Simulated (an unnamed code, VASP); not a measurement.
## Li2O in two plane-wave programs

Wanted: the spread between two codes on one cell, functional and k mesh. The cell comes out of the VASP series on this material, whose earlier steps may have relaxed, scaled or displaced it; both programs get it as it stands.

Main program and level: unnamed code; plane waves, with VASP 6.6.1 beside it; relaxation of cell and atoms at LDA and band structure at r2SCAN-EpsX.

## Step 1: Starting point

Symmetry: Fm-3m, No. 225, cubic system. The conventional cell has a = 4.485 Å, b = 4.485 Å, c = 4.485 Å, α = 90.00°, β = 90.00°, γ = 90.00°. Nearest to O lie 8 Li at 1.94 Å. Nearest to Li lie 4 O at 1.94 Å. Farther neighbours and most contacts between anions are not listed.

## Step 2: VASP: relaxation of cell and atoms, LDA

The relaxed volume is the usual yardstick between codes: its relative difference is about their pressure difference at one cell divided by the bulk modulus.

Lines of VASP's logs that name or quote its potential files are left out.

Contents of INCAR:

```
SYSTEM = Li2O
PREC = Accurate
ENCUT = 650
EDIFF = 1E-06
NELM = 100
ISMEAR = 0
SIGMA = 0.03
LREAL = .FALSE.
ALGO = Normal
GGA = CA
NBANDS = 12
LORBIT = 11
LWAVE = .FALSE.
LCHARG = .FALSE.
KPAR = 4
IBRION = 2
NSW = 50
ISIF = 3
EDIFFG = -0.006
```

Contents of POSCAR:

```
Li2O
1.0
    0.0000000000      2.2423931621      2.2423931621
    2.2423931621      0.0000000000      2.2423931621
    2.2423931621      2.2423931621      0.0000000000
O Li
1 2
Direct
    0.0000000000      0.0000000000      0.0000000000
    0.7500000000      0.7500000000      0.7500000000
    0.2500000000      0.2500000000      0.2500000000
```

Contents of KPOINTS:

```
Automatic mesh
0
Gamma
8 8 8
0 0 0
```

PAW data sets: O and Li_sv (LDA family, release 64).

Launch:

```bash
mpirun -np 4 vasp_std
```

Numbers of over 12 decimals in the logs are rounded to 6 here.

What it wrote:

```text
[banner, memory and clock lines left out]
running    4 mpi-ranks, on    1 nodes
 distrk:  each k-point on    1 cores,    4 groups
 distr:  one band on    1 cores,    1 groups

 POSCAR found type information on POSCAR O Li
 POSCAR found :  2 types and       3 ions
 LDA part: xc-table for (Slater(with rela. corr.)+CA(PZ))
 , standard interpolation
 POSCAR, INCAR and KPOINTS ok, starting setup
 FFT: planning ... GRIDC
 FFT: planning ... GRID_SOFT
 FFT: planning ... GRID
 WAVECAR not read
 entering main loop
       N       E                     dE             d eps       ncg     rms          rms(c)
DAV:   1     0.521191140488E+02    0.52119E+02   -0.67958E+03   696   0.127E+03
DAV:   2    -0.113435995846E+02   -0.63463E+02   -0.60186E+02   820   0.257E+02
DAV:   3    -0.174095067449E+02   -0.60659E+01   -0.60059E+01  1252   0.598E+01
DAV:   4    -0.175068251185E+02   -0.97318E-01   -0.97300E-01   852   0.870E+00
DAV:   5    -0.175074889873E+02   -0.66387E-03   -0.66386E-03   916   0.561E-01    0.729E+00
DAV:   6    -0.158312028249E+02    0.16763E+01   -0.81165E+00   716   0.162E+01    0.275E+00
DAV:   7    -0.157791444167E+02    0.52058E-01   -0.19122E-01   808   0.331E+00    0.144E+00
DAV:   8    -0.157555944914E+02    0.23550E-01   -0.65538E-02   880   0.241E+00    0.362E-01
DAV:   9    -0.157542407357E+02    0.13538E-02   -0.55677E-03   812   0.672E-01    0.101E-01
DAV:  10    -0.157543385429E+02   -0.97807E-04   -0.27791E-04   832   0.153E-01    0.371E-02
DAV:  11    -0.157543211937E+02    0.17349E-04   -0.26590E-05   796   0.610E-02    0.821E-03
DAV:  12    -0.157543209156E+02    0.27818E-06   -0.29750E-06   808   0.194E-02
   1 F= -.15754321E+02 E0= -.15754321E+02  d E =-.157543E+02
 curvature:   0.00 expect dE= 0.000E+00 dE for cont linesearch  0.000E+00
 trial: gam= 0.00000 g(F)=  0.599E-49 g(S)=  0.788E-06 ort = 0.000E+00 (trialstep = 0.100E+01)
 search vector abs. value=  0.788E-06
 reached required accuracy - stopping structural energy minimisation
```

OUTCAR, selected parts (step 2):

```text
ion  position               nearest neighbor table
   1  0.000  0.000  0.000-   2 1.94   2 1.94   2 1.94   2 1.94   3 1.94   3 1.94   3 1.94   3 1.94

  LATTYP: Found a face centered cubic cell.
 ALAT       =     4.4847863242

 Subroutine GETGRP returns: Found 48 space group operations
 (whereof 48 operations were pure point group operations)

The static configuration has the point symmetry O_h .

 Found     29 irreducible k-points:

   k-points           NKPTS =     29   k-points in BZ     NKDIM =     29   number of bands    NBANDS=     12

   dimension x,y,z NGX =    28 NGY =   28 NGZ =   28
   dimension x,y,z NGXF=    56 NGYF=   56 NGZF=   56

   ENCUT  =  650.0 eV  47.77 Ry    6.91 a.u.   6.59  6.59  6.59*2*pi/ulx,y,z

   NELECT =      12.0000    total number of electrons

 k-points in reciprocal lattice and weights: Automatic mesh
   0.00000000  0.00000000  0.00000000       0.002
   0.12500000  0.00000000  0.00000000       0.016
   0.25000000  0.00000000  0.00000000       0.016
   0.37500000  0.00000000  0.00000000       0.016
   0.50000000  0.00000000  0.00000000       0.008
   0.12500000  0.12500000  0.00000000       0.012
   0.25000000  0.12500000  0.00000000       0.047
   0.37500000  0.12500000  0.00000000       0.047
   0.50000000  0.12500000  0.00000000       0.047
[...]
-0.37500000  0.50000000  0.12500000       0.023
  -0.25000000  0.50000000  0.25000000       0.012

 average (electrostatic) potential at core
       1 -71.5807       2 -62.6032       3 -62.6032

 E-fermi :   1.8263

 k-point     1 :       0.0000    0.0000    0.0000
  band No.  band energies     occupation
    ...
      2     -39.6168      2.00000
      3     -13.5951      2.00000
      4       1.6477      2.00000
      5       1.6477      2.00000
      6       1.6477      2.00000
      7       7.5847      0.00000
      8      13.7272      0.00000
      9      13.7272      0.00000
     10      13.7272      0.00000
     11      21.3069      0.00000
    ...

 k-point     2 :       0.1250    0.0000    0.0000
  band No.  band energies     occupation
    ...
      2     -39.6322      2.00000
      3     -13.5662      2.00000
      4       1.0981      2.00000
      5       1.5638      2.00000
      6       1.5638      2.00000
      7       7.9732      0.00000
      8      13.8343      0.00000
      9      13.9692      0.00000
     10      13.9692      0.00000
     11      19.8530      0.00000
    ...

 k-point     3 :       0.2500    0.0000    0.0000
  band No.  band energies     occupation
    ...
      2     -39.6774      2.00000
      3     -13.4912      2.00000
      4      -0.0370      2.00000
      5       1.3745      2.00000
      6       1.3745      2.00000
      7       8.9307      0.00000
      8      13.8101      0.00000
      9      14.2654      0.00000
     10      14.2654      0.00000
     11      18.9580      0.00000
    ...

  Total        0.0040424      0.0040424      0.0040424      0.0000000      0.0000000     -0.0000000
  in kB        0.2872020      0.2872020      0.2872020      0.0000000      0.0000000     -0.0000000
  external PRESSURE =       0.2872020 kB  Pullay stress =       0.0000000 kB

  energy-cutoff  :      650.00
  volume of cell :       22.55
      direct lattice vectors                 reciprocal lattice vectors
     0.000000000  2.242393162  2.242393162    -0.222976063  0.222976063  0.222976063
     2.242393162  0.000000000  2.242393162     0.222976063 -0.222976063  0.222976063
     2.242393162  2.242393162  0.000000000     0.222976063  0.222976063 -0.222976063

 POSITION                                       TOTAL-FORCE (eV/Angst)
 -----------------------------------------------------------------------------------
      0.00000      0.00000      0.00000        -0.000000     -0.000000     -0.000000
      3.36359      3.36359      3.36359        -0.000000      0.000000      0.000000
      1.12120      1.12120      1.12120         0.000000      0.000000     -0.000000
 -----------------------------------------------------------------------------------
    total drift:                                0.000000      0.000000      0.000000

  FREE ENERGIE OF THE ION-ELECTRON SYSTEM (eV)
  ---------------------------------------------------
  free  energy   TOTEN  =       -15.7543209156 eV

  energy  without entropy=      -15.7543209156  energy(sigma->0) =      -15.75432092

 reached required accuracy - stopping structural energy minimisation

 total charge
# of ion       s       p       d       tot
------------------------------------------
    1        1.519   3.517   0.000   5.036
    2        2.042   0.124   0.000   2.166
    3        2.042   0.124   0.000   2.166
--------------------------------------------------
tot          5.604   3.765   0.000   9.369

[... 3 further parts left out ...]
```

## Step 3: unnamed code: relaxation of cell and atoms, LDA

The unnamed code runs on its default PAW (the set named soft_2) files.

The same cell, functional (in two slightly different forms), mesh and smearing now go to the unnamed code, which takes its cutoff from its data sets.

Contents of input.yaml:

```yaml
crystal:
  lattice:
    - [0.0, 2.2423931621, 2.2423931621]
    - [2.2423931621, 0.0, 2.2423931621]
    - [2.2423931621, 2.2423931621, 0.0]
  atoms:
    - { symbol: O, position: [0.0, 0.0, 0.0] }
    - { symbol: Li, position: [0.75, 0.75, 0.75] }
    - { symbol: Li, position: [0.25, 0.25, 0.25] }
hamiltonian:
  xc: lda
  pseudopotentials: { kind: paw }
kpoints:
  mp_grid: { grid: [8, 8, 8] }
scf:
  occupations: { method: gaussian, width: 0.03 }
relax:
  f_tol: 0.01
  max_steps: 60
  cell: { stress_tol: 0.05 }
output:
  forces: true
  stress: true
```

Launch:

```bash
dft run input.yaml --threads 4 --pin off --max-ram 9216MiB --backend cpu --events-out ev --progress --plain --runs-dir out
```

What it wrote:

```text
Engine: dft, x86_64-unknown-linux-gnu
Pseudopotentials: kind: paw
Pseudopotential: O, paw, valence charge 6, recommended cutoff 420 eV (normal), O.paw
Pseudopotential: Li, paw, valence charge 3, recommended cutoff 420 eV (normal), Li.paw
Functional definition: SPW92
  exchange = slater_x
  correlation = pw_c
Crystal: 3 atoms, lattice volume = 22.551 Å³
Basis set: ecut = 420 eV, 459 PW (Γ)
Bands: 10, of which v1, the nominal top of the filled ones, is band 6 counted from 1 (5 counted from 0)
Symmetry: 48 space group operations
Space group: Fm-3m (ITA 225), of the structure as read, at distance tolerance 2.8e-5 Å
k-points: 29 of 512
Non-local potential: O, projectors of the file, l = 0: 2, l = 1: 2, l = 2: 1
Non-local potential: Li, projectors of the file, l = 0: 3, l = 1: 2, l = 2: 1
PAW form: soft (Blöchl's): semilocal exchange-correlation on the pseudo side does not see the compensation charge
PAW frozen core: O, regenerated for the run's functional, and the local potential with it (the file was generated under x = pbe(κ = 0.804, μ = 0.219515), c = pbe(β = 0.066725))
PAW one-centre angular grid: O, 110 points (default); XC on 64 Gauss nodes
PAW one-centre angular grid: Li, 110 points (default); XC on 64 Gauss nodes
Initial density: superposition of atomic densities (neutral atoms: chi_scale 0, normalization atom), corrected by the library's trained network
Initial wavefunctions: pseudopotential atomic-orbital guess
Functional: x = slater, c = lda
SCF iter   1: F=—  HF=-961.945552 eV  |F-HF|=—  |Δ(HF+E_count)|=         —  Δρ=1.68e-2  dr2=5.46e-2  ethr=1.77e-3  ⟨swp⟩=4.4  Hψ=1636  notcnv=0
preconditioner: auto → none  [insulator: Δε(μ)=4.725 eV  Ē_g=16.293 eV  σ=0.030 eV  W_gap=1.00  n_scr=8 (ndim 8)  ℏωp=22.1 eV  f_vac=0.000  D(μ)=0.00/eV (n_scr^D=0)  ε∞_Penn≈2.8]
SCF iter   2: F=—  HF=-961.923855 eV  |F-HF|=—  |Δ(HF+E_count)|=   2.17e-2  Δρ=5.49e-3  dr2=6.14e-3  ethr=4.55e-4  ⟨swp⟩=2.0  Hψ=618  notcnv=0
SCF iter   3: F=—  HF=-961.920667 eV  |F-HF|=—  |Δ(HF+E_count)|=   3.19e-3  Δρ=6.66e-4  dr2=5.16e-5  ethr=5.12e-5  ⟨swp⟩=2.2  Hψ=563  notcnv=0
SCF iter   4: F=—  HF=-961.920650 eV  |F-HF|=—  |Δ(HF+E_count)|=   1.73e-5  Δρ=5.33e-5  dr2=5.97e-7  ethr=4.30e-7  ⟨swp⟩=1.8  Hψ=359  notcnv=0
iter 5 did not close the SCF: its close was put off for the readings that it lacked (scf_convergence_deferred on its scf_iter line)
SCF iter   5: F=-961.920650 eV  HF=-961.920650 eV  |F-HF|=5.26e-9  |Δ(HF+E_count)|=   2.24e-8  Δρ=9.38e-6  dr2=1.04e-8  ethr=4.97e-9  ⟨swp⟩=2.2  Hψ=387  notcnv=0
SCF iter   6: F=-961.920650 eV  HF=-961.920650 eV  |F-HF|=4.72e-11  |Δ(HF+E_count)|=  5.79e-11  Δρ=8.09e-7  dr2=9.13e-11  ethr=8.63e-11  ⟨swp⟩=1.8  Hψ=840  notcnv=0
SCF 1 converged in 6 iterations: F = -961.920650 eV  dr2 = 9.13e-11
  greatest PAW one-centre occupation: 1.001 electrons in one spin orbital (limit 2), on the Li atom at site 2 (counted from 0), in its partial waves of l = 0
relax step   1: F+E_penalty+E_count = -961.92064988 eV  Δ(F+E_penalty+E_count) = +0.000e0 eV  max|allowed force component| = 1.850e-17 eV/Å  Δτ_max = 0.0000 Å  P = +0.566 GPa  Ω = 22.551 Å³  (6 SCF iters, dr2 threshold 1.00e-7 eV, accepted)
[...]
relax step   2: F+E_penalty+E_count = -961.92057841 eV  Δ(F+E_penalty+E_count) = +7.147e-5 eV  max|allowed force component| = 2.190e-16 eV/Å  Δτ_max = 0.0000 Å  P = +0.389 GPa  Ω = 22.590 Å³  energy of the carried Pulay correction = -1.871e-4 eV  (7 SCF iters, dr2 threshold 3.00e-7 eV, accepted)
[...]
relax step   3: F+E_penalty+E_count = -961.92027128 eV  Δ(F+E_penalty+E_count) = +3.071e-4 eV  max|allowed force component| = 5.011e-17 eV/Å  Δτ_max = 0.0000 Å  P = +0.003 GPa  Ω = 22.675 Å³  energy of the carried Pulay correction = -5.984e-4 eV  (6 SCF iters, dr2 threshold 3.00e-7 eV, accepted)
[...]
relax step   4: F+E_penalty+E_count = -961.92094535 eV  Δ(F+E_penalty+E_count) = -6.741e-4 eV  max|allowed force component| = 5.705e-17 eV/Å  Δτ_max = 0.0000 Å  P = +0.045 GPa  Ω = 22.675 Å³  stress off target by 4.46e-2 GPa  SCF on the basis re-selected at this cell (its energy is not comparable with the rows above)  (8 SCF iters)
basis re-selected at this cell: Δ(F+E_penalty+E_count) = -6.741e-4 eV, ΔP = +0.042 GPa vs the last step (what re-selecting the basis moved, of the pressure what is left beyond the Pulay correction that the steps carried, after the strain that the cell walked since its last selection, with what the two solves' SCF thresholds leave and, on support functions, any second-order correction that the steps lacked; it is no m [...]
SCF converged after 8 iterations
Free energy (F): -961.920945 eV
Harris-Foulkes:  -961.920945 eV  (|F-HF|=3.41e-13)
Internal energy: -961.920945 eV  (E = F + TS)
E sigma→0 (E₀):  -961.920945 eV
Fermi energy:    5.628151 eV
--- Per-component energies (eV) ---
  E_band       = -166.187625
  E_kinetic    = 223.169007
  E_local      = -546.862825  (includes V_loc(G=0)·N_el)
  E_nonlocal   = -15.468899
  E_hartree    = 178.688417
  E_xc         = -96.300909
  E_vxc        = -124.291938  (∫ρ·V_xc dr)
  E_paw        = -184.550354  (= ΣΔE_a)
  E_vpaw       = -60.112356  (= ΣTr[D̂ρ^β])
  E_aug_tail   = 0.002552  (compensation charges beyond the density's cutoff)
  E_ewald      = -520.694856
  E_core_change = 0.096921  (= ΣΔE_core)
  E_smearing   = -0.000000  (= −TS)
  E_closure    = -0.000000  (closes the sum)
  Σ components = -961.920945   (vs F -961.920945, Δ=0.00e0)
--- Forces (eV/Å), atoms counted from 1 ---
  atom   1  O     -0.00000000     0.00000000    -0.00000000
  atom   2  Li     0.00000000     0.00000000    -0.00000000
  atom   3  Li    -0.00000000    -0.00000000     0.00000000
  max |Σ_I F_I| component: 3.70e-17 eV/Å
--- Stress (GPa, compression-positive) ---
        0.044596       0.000000      -0.000000
       -0.000000       0.044596       0.000000
       -0.000000      -0.000000       0.044596
  P = ⅓ Tr σ = 0.0446 GPa (0.446 kbar)
--- Relaxed structure (3 steps of the walk, 3 accepted, 1 SCFs on fresh bases) ---
  F+E_penalty+E_count = -961.92094535 eV   max|allowed force component| = 5.705e-17 eV/Å   (the final SCF, on the basis selected at the relaxed cell)
  cell:  # Å, volume = 22.6753 Å³
    - [0, 2.246507, 2.246507]
    - [2.246507, 0, 2.246507]
    - [2.246507, 2.246507, 0]
  atoms:
    - { symbol: O, position: [0, 0, 0] }
    - { symbol: Li, position: [0.75, 0.75, 0.75] }
    - { symbol: Li, position: [0.25, 0.25, 0.25] }
```

Run time: 0.71 s. Hardware: 4 threads of Intel Xeon 6975P-C (Granite Rapids), shared host; peak memory 0.33 GiB.

## Step 4: Side by side

Known differences besides the PAW data sets themselves: the two LDA forms differ slightly; both relaxations stop at a tolerance, which leaves soft axes loose, and VASP keeps its plane-wave basis; the cutoff is 420 eV in the unnamed code and 650 eV in VASP; the unnamed code makes its cores anew for this functional, VASP keeps those of its LDA data sets; the unnamed code adds a Pulay correction to the stress that steers its cell, VASP none. Total energies have different zeros and are not compared.

Compared:

```csv
quantity,unnamed code,VASP,difference
volume (Å³),22.68,22.55,+0.55 %
"edge a after relaxation, in the typed setting (Å)",3.177,3.171,+0.18 %
```

The walks stopped with 0.04 GPa left in the unnamed code and 0.03 GPa in VASP; each walk ends within a tolerance, so the volume difference is uncertain by about these residues over the bulk modulus, most in soft cells.

## Step 5: unnamed code: band structure, r2SCAN-EpsX

The same path points are solved in both programs, so levels can be compared one by one. The cell compared in this pair holds 24.65 Å³, against 22.55 Å³ for the pair before.

Contents of input.yaml:

```yaml
crystal:
  lattice:
    - [0.0, 2.31, 2.31]
    - [2.31, 0.0, 2.31]
    - [2.31, 2.31, 0.0]
  atoms:
    - { symbol: O, position: [0.0, 0.0, 0.0] }
    - { symbol: Li, position: [0.75, 0.75, 0.75] }
    - { symbol: Li, position: [0.25, 0.25, 0.25] }
hamiltonian:
  xc: { exchange: r2scan, correlation: r2scan, exx: { coeff: 0.342 } }
  pseudopotentials: { kind: paw }
kpoints:
  mp_grid: { grid: [5, 5, 5] }
  band_path:
    path:
      - [0.0, 0.0, 0.0]
      - [0.5, 0.0, 0.5]
      - [0.5, 0.22222, 0.72222]
      - [0.40278, 0.34722, 0.75]
      - [0.125, 0.125, 0.25]
      - [0.27778, 0.27778, 0.27778]
      - [0.55556, 0.38889, 0.55556]
      - [0.58333, 0.25, 0.66667]
      - [0.5, 0.30556, 0.69444]
      - [0.48611, 0.48611, 0.52778]
      - [0.625, 0.25, 0.625]
      - [0.5, 0.0, 0.5]
    npoints: 1
scf:
  occupations: { method: gaussian, width: 0.03 }
  n_extra_bands: 7
output:
  forces: true
  stress: true
  eigenvalues: true
  write_density: true
  write_potential: true
  elf: true
  volumetric_format: npy
```

What it wrote:

```text
[...]
--- Band table (eV; the first three rows and the last of 10) ---
  k-point 0: bands = [... 2 lower, -17.4825, 0.4784, 0.4784, 0.4784, 9.3596, 16.6835, 16.6835, 16.6835, ... 3 higher]
  k-point 1: bands = [... 2 lower, -17.3998, -0.7289, 0.2971, 0.2971, 10.4290, 16.6467, 17.1087, 17.1087, ... 3 higher]
  k-point 2: bands = [... 2 lower, -17.2541, -2.3151, 0.0288, 0.0288, 12.7098, 15.3233, 16.7819, 16.7819, ... 3 higher]
  k-point 9: bands = [... 2 lower, -17.1789, -1.7337, -1.0458, -0.7228, 11.2802, 15.4142, 18.7865, 19.0355, ... 3 higher]
[key lines of the parts left out:]
Free energy (F): -981.584425 eV
Fermi energy:    4.917852 eV
P = ⅓ Tr σ = -5.1794 GPa (-51.794 kbar)
```

Wall time 7 s (4 threads); peak memory 0.63 GiB; 23 s of CPU time.

[end of part 1 of 2]

[Lines on the potential files, build, host, timing and source positions are cut from VASP's logs without a mark.]

[Logs are printed without paths, hosts, clocks, repeated set-up lines and the standing remarks that a program may print on its own settings, such as how far it seeks lower states.]

[Hosts, paths, dates, database ids (printed as entryN), source tags and the programs' standing remarks are cut or masked in the printed files.]
